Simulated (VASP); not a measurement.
## NiBi: equation of state with PBE

NiBi:

```xyz
4
Lattice="4.1179 0.0000 0.0000 -2.0590 3.5662 0.0000 0.0000 0.0000 5.2438" Properties=species:S:1:pos:R:3 pbc="T T T"
Bi    2.0590    1.1887    3.9329
Bi    0.0000    2.3775    1.3110
Ni    0.0000    0.0000    0.0000
Ni    0.0000    0.0000    2.6219
```

The cell comes from a database or a generator and needn't be the stable form of this composition.

* Program: VASP 6.6.1
* Task: equation of state
* Functional: PBE
* Potentials or basis: VASP PAW PBE potentials, release 64 (Bi_d, Ni)
* Cutoff: 520 eV
* k mesh: 8 × 8 × 5
* Occupations: fermi-dirac, width 0.05 eV
* Spin: collinear spin, ferromagnetic start
* Starting moments: [0.0, 0.0, 1.0, 1.0] μB

```
Equilibrium volume                        : 19.90 Å³/atom
Bulk modulus at fixed shape and positions : 89 GPa
Pressure derivative of the bulk modulus   : 5.2
```

Energy against volume, from the lowest point:
```tsv
volume (Å³/atom)	energy (meV/atom)
18.097	54.43
18.482	32.10
18.867	16.18
19.252	5.95
19.637	0.74
20.022	0.00
20.407	3.24
```

All runs of the series together: 33 min on 1 thread of Intel(R) Xeon(R) Platinum 8375C CPU @ 2.90GHz (Ice Lake), on a shared host.

Caveat: the cell was scaled at fixed shape and fractional positions, which overstates the stiffness of a crystal with free parameters, most of all of layers and chains.
